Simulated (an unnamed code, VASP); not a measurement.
# Cross-check of CaCdTeS between VASP and the unnamed code, part 2 of 2

Wanted: the spread between two codes on one cell, functional and k mesh. The cell is invented: As first built, before any earlier steps moved the atoms: it takes the Cd2SeS structure with some of its atoms replaced by other elements, volume scaled by an estimate. It may not be a known or stable phase. The cell comes out of the VASP series on this material, whose earlier steps may have relaxed, scaled or displaced it; both programs get it as it stands.

VASP 6.6.1 and the unnamed code.

So far: The starting structure; the unnamed code: relaxation of cell and atoms, PBEsol.

### 3. VASP: relaxation of cell and atoms, PBEsol

Level of this step: PBEsol; plane waves and PAW (Te, Cd, Ca_sv, S); invented cell (VASP).

The same cell, functional, mesh and smearing now go to VASP, with its own data sets and cutoff.

Lines of VASP's logs that name or quote its potential files are left out.

File INCAR:

```
SYSTEM = CaCdTeS
PREC = Accurate
ENCUT = 400
EDIFF = 1E-06
NELM = 100
ISMEAR = 0
SIGMA = 0.05
LREAL = .FALSE.
ALGO = Normal
GGA = PS
NBANDS = 23
LORBIT = 11
LWAVE = .FALSE.
LCHARG = .FALSE.
KPAR = 2
IBRION = 2
NSW = 60
ISIF = 3
EDIFFG = -0.01
```

File POSCAR:

```
CaCdTeS
1.0
    4.6589801451      0.0052946286     -0.0043836837
   -2.3248862706      4.0408737140      0.0023887851
   -0.0084827685      0.0005169254      6.5909293311
Te Cd Ca S
1 1 1 1
Direct
    0.3354137299      0.6660729715      0.6027869481
    0.0014267283      0.0009218008      0.4741405749
    0.3332300680      0.6635253833      0.0860971177
    0.9996174738      0.9975788444      0.0892733593
```

File KPOINTS:

```
Automatic mesh
0
Gamma
6 6 4
0 0 0
```

PAW data sets: Te, Cd, Ca_sv and S (PBE family, release 64).

On the command line:

```console
> mpirun -np 2 vasp_std
```

Numbers of over 12 decimals in the logs are rounded to 6 here.

Output:

```text
[banner, memory and clock lines left out]
running    2 mpi-ranks, on    1 nodes
 distrk:  each k-point on    1 cores,    2 groups
 distr:  one band on    1 cores,    1 groups

 POSCAR found type information on POSCAR TeCdCaS
 POSCAR found :  4 types and       4 ions
|                                                                             |
|               ----> ADVICE to this user running VASP <----                  |
|                                                                             |
|     You enforced a specific xc type in the INCAR file but a different       |
|     [... a line on the potential file left out ...]
|     I HOPE YOU KNOW WHAT YOU ARE DOING!                                     |
|                                                                             |

 LDA part: xc-table for (Slater+PW92), standard interpolation
 POSCAR, INCAR and KPOINTS ok, starting setup
 FFT: planning ... GRIDC
 FFT: planning ... GRID_SOFT
 FFT: planning ... GRID
 WAVECAR not read
 entering main loop
       N       E                     dE             d eps       ncg     rms          rms(c)
DAV:   1     0.208897846745E+03    0.20890E+03   -0.13556E+04  3504   0.107E+03
DAV:   2    -0.342009237885E+01   -0.21232E+03   -0.20608E+03  4067   0.301E+02
DAV:   3    -0.163154355700E+02   -0.12895E+02   -0.12836E+02  5714   0.678E+01
DAV:   4    -0.168184334749E+02   -0.50300E+00   -0.50176E+00  5156   0.988E+00
DAV:   5    -0.168331782205E+02   -0.14745E-01   -0.14744E-01  5013   0.138E+00    0.753E+00
DAV:   6    -0.158478909926E+02    0.98529E+00   -0.21193E+00  4966   0.127E+01    0.611E+00
DAV:   7    -0.157579324052E+02    0.89959E-01   -0.85809E-01  4448   0.500E+00    0.318E+00
DAV:   8    -0.157547258398E+02    0.32066E-02   -0.14353E-01  4490   0.318E+00    0.608E-01
DAV:   9    -0.157529940858E+02    0.17318E-02   -0.21929E-02  4215   0.148E+00    0.246E-01
DAV:  10    -0.157537256077E+02   -0.73152E-03   -0.31924E-03  4623   0.384E-01    0.162E-01
DAV:  11    -0.157541391094E+02   -0.41350E-03   -0.10786E-03  4221   0.198E-01    0.516E-02
DAV:  12    -0.157541527185E+02   -0.13609E-04   -0.17056E-04  4381   0.942E-02    0.239E-02
DAV:  13    -0.157541793410E+02   -0.26622E-04   -0.46735E-05  4119   0.330E-02    0.996E-03
DAV:  14    -0.157541797145E+02   -0.37352E-06   -0.28845E-06  4498   0.158E-02
   1 F= -.15754180E+02 E0= -.15754180E+02  d E =-.157542E+02
[... from here on, the cycles between the ionic steps are left out ...]
   2 F= -.15754450E+02 E0= -.15754450E+02  d E =-.270045E-03
   3 F= -.15754460E+02 E0= -.15754460E+02  d E =-.280696E-03
   4 F= -.15754487E+02 E0= -.15754487E+02  d E =-.307752E-03
   5 F= -.15754675E+02 E0= -.15754675E+02  d E =-.187824E-03
   6 F= -.15754798E+02 E0= -.15754798E+02  d E =-.310709E-03
   7 F= -.15754916E+02 E0= -.15754916E+02  d E =-.117833E-03
   8 F= -.15754917E+02 E0= -.15754917E+02  d E =-.118608E-03
   9 F= -.15754914E+02 E0= -.15754914E+02  d E =-.116163E-03
  10 F= -.15754916E+02 E0= -.15754916E+02  d E =-.118153E-03
  11 F= -.15754974E+02 E0= -.15754974E+02  d E =-.576687E-04
  12 F= -.15755009E+02 E0= -.15755009E+02  d E =-.927903E-04
  13 F= -.15755015E+02 E0= -.15755015E+02  d E =-.982939E-04
 curvature:  -4.08 expect dE=-0.114E-03 dE for cont linesearch -0.165E-06
 trial: gam= 0.34826 g(F)=  0.173E-04 g(S)=  0.106E-04 ort =-0.183E-05 (trialstep = 0.218E+01)
 search vector abs. value=  0.367E-04
 bond charge predicted
       N       E                     dE             d eps       ncg     rms          rms(c)
DAV:   1    -0.157551725830E+02   -0.15769E-03   -0.21612E-02  3496   0.106E+00    0.982E-02
DAV:   2    -0.157550724432E+02    0.10014E-03   -0.90736E-04  4479   0.267E-01    0.474E-02
DAV:   3    -0.157550389146E+02    0.33529E-04   -0.57857E-05  4489   0.592E-02    0.307E-02
DAV:   4    -0.157550288688E+02    0.10046E-04   -0.25242E-05  6267   0.306E-02    0.788E-03
DAV:   5    -0.157550281438E+02    0.72498E-06   -0.18744E-06  3383   0.111E-02
  14 F= -.15755028E+02 E0= -.15755028E+02  d E =-.135220E-04
 trial-energy change:   -0.000014  1 .order   -0.000015   -0.000059    0.000029
 step:   1.4639(harm=  1.4639)  dis= 0.00055  next Energy=   -15.755035 (dE=-0.199E-04)
 reached required accuracy - stopping structural energy minimisation
```

From OUTCAR (step 3):

```text
ion  position               nearest neighbor table
   1  0.335  0.666  0.603-   2 2.82   2 2.82   2 2.83   3 3.19   3 3.41
   2  0.001  0.001  0.474-   4 2.54   1 2.82   1 2.82   1 2.83
   3  0.333  0.664  0.086-   4 2.69   4 2.69   4 2.69   1 3.19   1 3.41
   4  1.000  0.998  0.089-   2 2.54   3 2.69   3 2.69   3 2.69

  LATTYP: Found a triclinic cell.
 ALAT       =     4.6589852159
 B/A-ratio  =     2.2379417742
 C/A-ratio  =     1.0026072264
 COS(alpha) =     0.0000664680
 COS(beta)  =     0.5006690650
 COS(gamma) =     0.6707847705

 Subroutine GETGRP returns: Found  1 space group operations
 (whereof  1 operations were pure point group operations)

The static configuration has the point symmetry C_1 .

 Found     76 irreducible k-points:

   k-points           NKPTS =     76   k-points in BZ     NKDIM =     76   number of bands    NBANDS=     23

   dimension x,y,z NGX =    30 NGY =   30 NGZ =   48
   dimension x,y,z NGXF=    60 NGYF=   60 NGZF=   96

   ENCUT  =  400.0 eV  29.40 Ry    5.42 a.u.   7.60  7.60 10.75*2*pi/ulx,y,z

   NELECT =      34.0000    total number of electrons

 k-points in reciprocal lattice and weights: Automatic mesh
   0.00000000  0.00000000  0.00000000       0.007
   0.16666667  0.00000000  0.00000000       0.014
   0.33333333  0.00000000  0.00000000       0.014
   0.50000000  0.00000000  0.00000000       0.007
  -0.00000000  0.16666667  0.00000000       0.014
   0.16666667  0.16666667  0.00000000       0.014
   0.33333333  0.16666667 -0.00000000       0.014
   0.50000000  0.16666667 -0.00000000       0.014
  -0.33333333  0.16666667  0.00000000       0.014
[...]
0.33333333  0.50000000  0.50000000       0.014
   0.50000000  0.50000000  0.50000000       0.007

 average (electrostatic) potential at core
       1 -91.1488       2 -38.9537       3 -46.6070       4 -88.1109

 E-fermi :   2.2013

 k-point     1 :       0.0000    0.0000    0.0000
  band No.  band energies     occupation
    ...
     13       0.0993      2.00000
     14       0.1022      2.00000
     15       1.7765      2.00000
     16       1.7789      2.00000
     17       1.9362      2.00000
     18       3.2748      0.00000
     19       5.0107      0.00000
     20       6.0743      0.00000
     21       6.0796      0.00000
     22       6.3603      0.00000
    ...

 k-point     2 :       0.1667    0.0000    0.0000
  band No.  band energies     occupation
    ...
     13      -0.1341      2.00000
     14       0.1302      2.00000
     15       0.6276      2.00000
     16       1.5655      2.00000
     17       1.7065      2.00000
     18       4.3840      0.00000
     19       5.3460      0.00000
     20       5.9507      0.00000
     21       6.0705      0.00000
     22       6.5499      0.00000
    ...

 k-point     3 :       0.3333    0.0000    0.0000
  band No.  band energies     occupation
    ...
     13      -0.5905      2.00000
     14      -0.0807      2.00000
     15       0.1292      2.00000
     16       1.1705      2.00000
     17       1.2922      2.00000
     18       4.7324      0.00000
     19       5.7281      0.00000
     20       5.7313      0.00000
     21       5.9939      0.00000
     22       6.3112      0.00000
    ...

  Total       -0.0228973     -0.0126195     -0.0370617      0.0033894      0.0066935     -0.0033200
  in kB       -0.2961613     -0.1632249     -0.4793674      0.0438391      0.0865757     -0.0429423
  external PRESSURE =      -0.3129179 kB  Pullay stress =       0.0000000 kB

  energy-cutoff  :      400.00
  volume of cell :      123.87
      direct lattice vectors                 reciprocal lattice vectors
     4.660494126 -0.000394192 -0.000037171     0.214580013  0.124016222  0.000158378
    -2.330569681  4.032489552 -0.002823098     0.000020977  0.247998005  0.000167919
    -0.002285739 -0.004462883  6.591488422     0.000001219  0.000106916  0.151710876

 POSITION                                       TOTAL-FORCE (eV/Angst)
 -----------------------------------------------------------------------------------
      0.00649      2.68409      3.97190        -0.001495     -0.000125     -0.004773
     -2.32369      4.02694      3.11197        -0.000020     -0.001328     -0.002249
      0.00465      2.68021      0.58717        -0.000024      0.001177     -0.000511
     -2.32561      4.02343      0.57405         0.001538      0.000275      0.007534
 -----------------------------------------------------------------------------------
    total drift:                                0.000756     -0.000559      0.000197

  FREE ENERGIE OF THE ION-ELECTRON SYSTEM (eV)
  ---------------------------------------------------
  free  energy   TOTEN  =       -15.7550281438 eV

  energy  without entropy=      -15.7550281438  energy(sigma->0) =      -15.75502814

 reached required accuracy - stopping structural energy minimisation

 total charge
# of ion       s       p       d       tot
------------------------------------------
    1        1.351   2.065   0.017   3.433
    2        0.460   0.328   9.530  10.318
    3        2.039   5.850   0.255   8.144
    4        1.321   2.428   0.000   3.748
--------------------------------------------------
tot          5.171  10.670   9.802  25.642

[... 3 further parts left out ...]
```

CONTCAR:

```
CaCdTeS
   1.00000000000000
     4.6604941256200512   -0.0003941922348630   -0.0000371714638488
    -2.3305696806445773    4.0324895518582391   -0.0028230976987532
    -0.0022857393491643   -0.0044628828880752    6.5914884222200056
  Te              Cd              Ca              S
     1     1     1     1
Direct
     0.3348931230318931    0.6663160725608560    0.6028676421650674
     0.0012824673898969    0.9991475225994895    0.4725470172245375
     0.3334807448277181    0.6647857307168975    0.0893667445469999
     0.0000316647504854    0.9978496741227588    0.0875165960633914
```

### 4. Comparison

Known differences besides the PAW data sets themselves: both relaxations stop at a tolerance, which leaves soft axes loose, and VASP keeps its plane-wave basis; the data sets hold 52 valence electrons in the unnamed code (default PAW (the set named soft_2) files) and 34 in VASP; the cutoff is 420 eV in the unnamed code and 400 eV in VASP; the unnamed code makes its cores anew for this functional, VASP keeps those of its PBE data sets; VASP leaves aspherical gradient terms in its spheres out (LASPH is not set), the unnamed code keeps them; the unnamed code adds a Pulay correction to the stress that steers its cell, VASP none. Total energies have different zeros and are not compared.

The two programs side by side:

| quantity | unnamed code | VASP | difference |
| --- | --- | --- | --- |
| volume (Å³) | 124.00 | 123.87 | +0.10 % |
| edge a after relaxation, in the typed setting (Å) | 4.658 | 4.660 | -0.06 % |
| edge b after relaxation, in the typed setting (Å) | 4.657 | 4.657 | +0.00 % |
| edge c after relaxation, in the typed setting (Å) | 6.600 | 6.591 | +0.13 % |

The walks stopped with 0.00 GPa left in the unnamed code and -0.03 GPa in VASP; each walk ends within a tolerance, so the volume difference is uncertain by about these residues over the bulk modulus, most in soft cells.

### 5. Outcome

| Item | Value |
| --- | --- |
| difference in edge c after relaxation, in the typed setting (relaxation of cell and atoms, PBEsol) | 0.13 % |

What this shows: The difference in edge c after relaxation, in the typed setting is 0.13 % (relaxation of cell and atoms, PBEsol), within the 1.2 % picked in this series as the mark of a large difference, as far as the stopping tolerances let one tell. How closely two codes agree says nothing of how well the functional describes the real material.

[Lines on the potential files, build, host, timing and source positions are cut from VASP's logs without a mark.]

[Logs are printed without paths, hosts, clocks, repeated set-up lines and the standing remarks that a program may print on its own settings, such as how far it seeks lower states.]

[Hosts, paths, dates, database ids (printed as entryN), source tags and the programs' standing remarks are cut or masked in the printed files.]
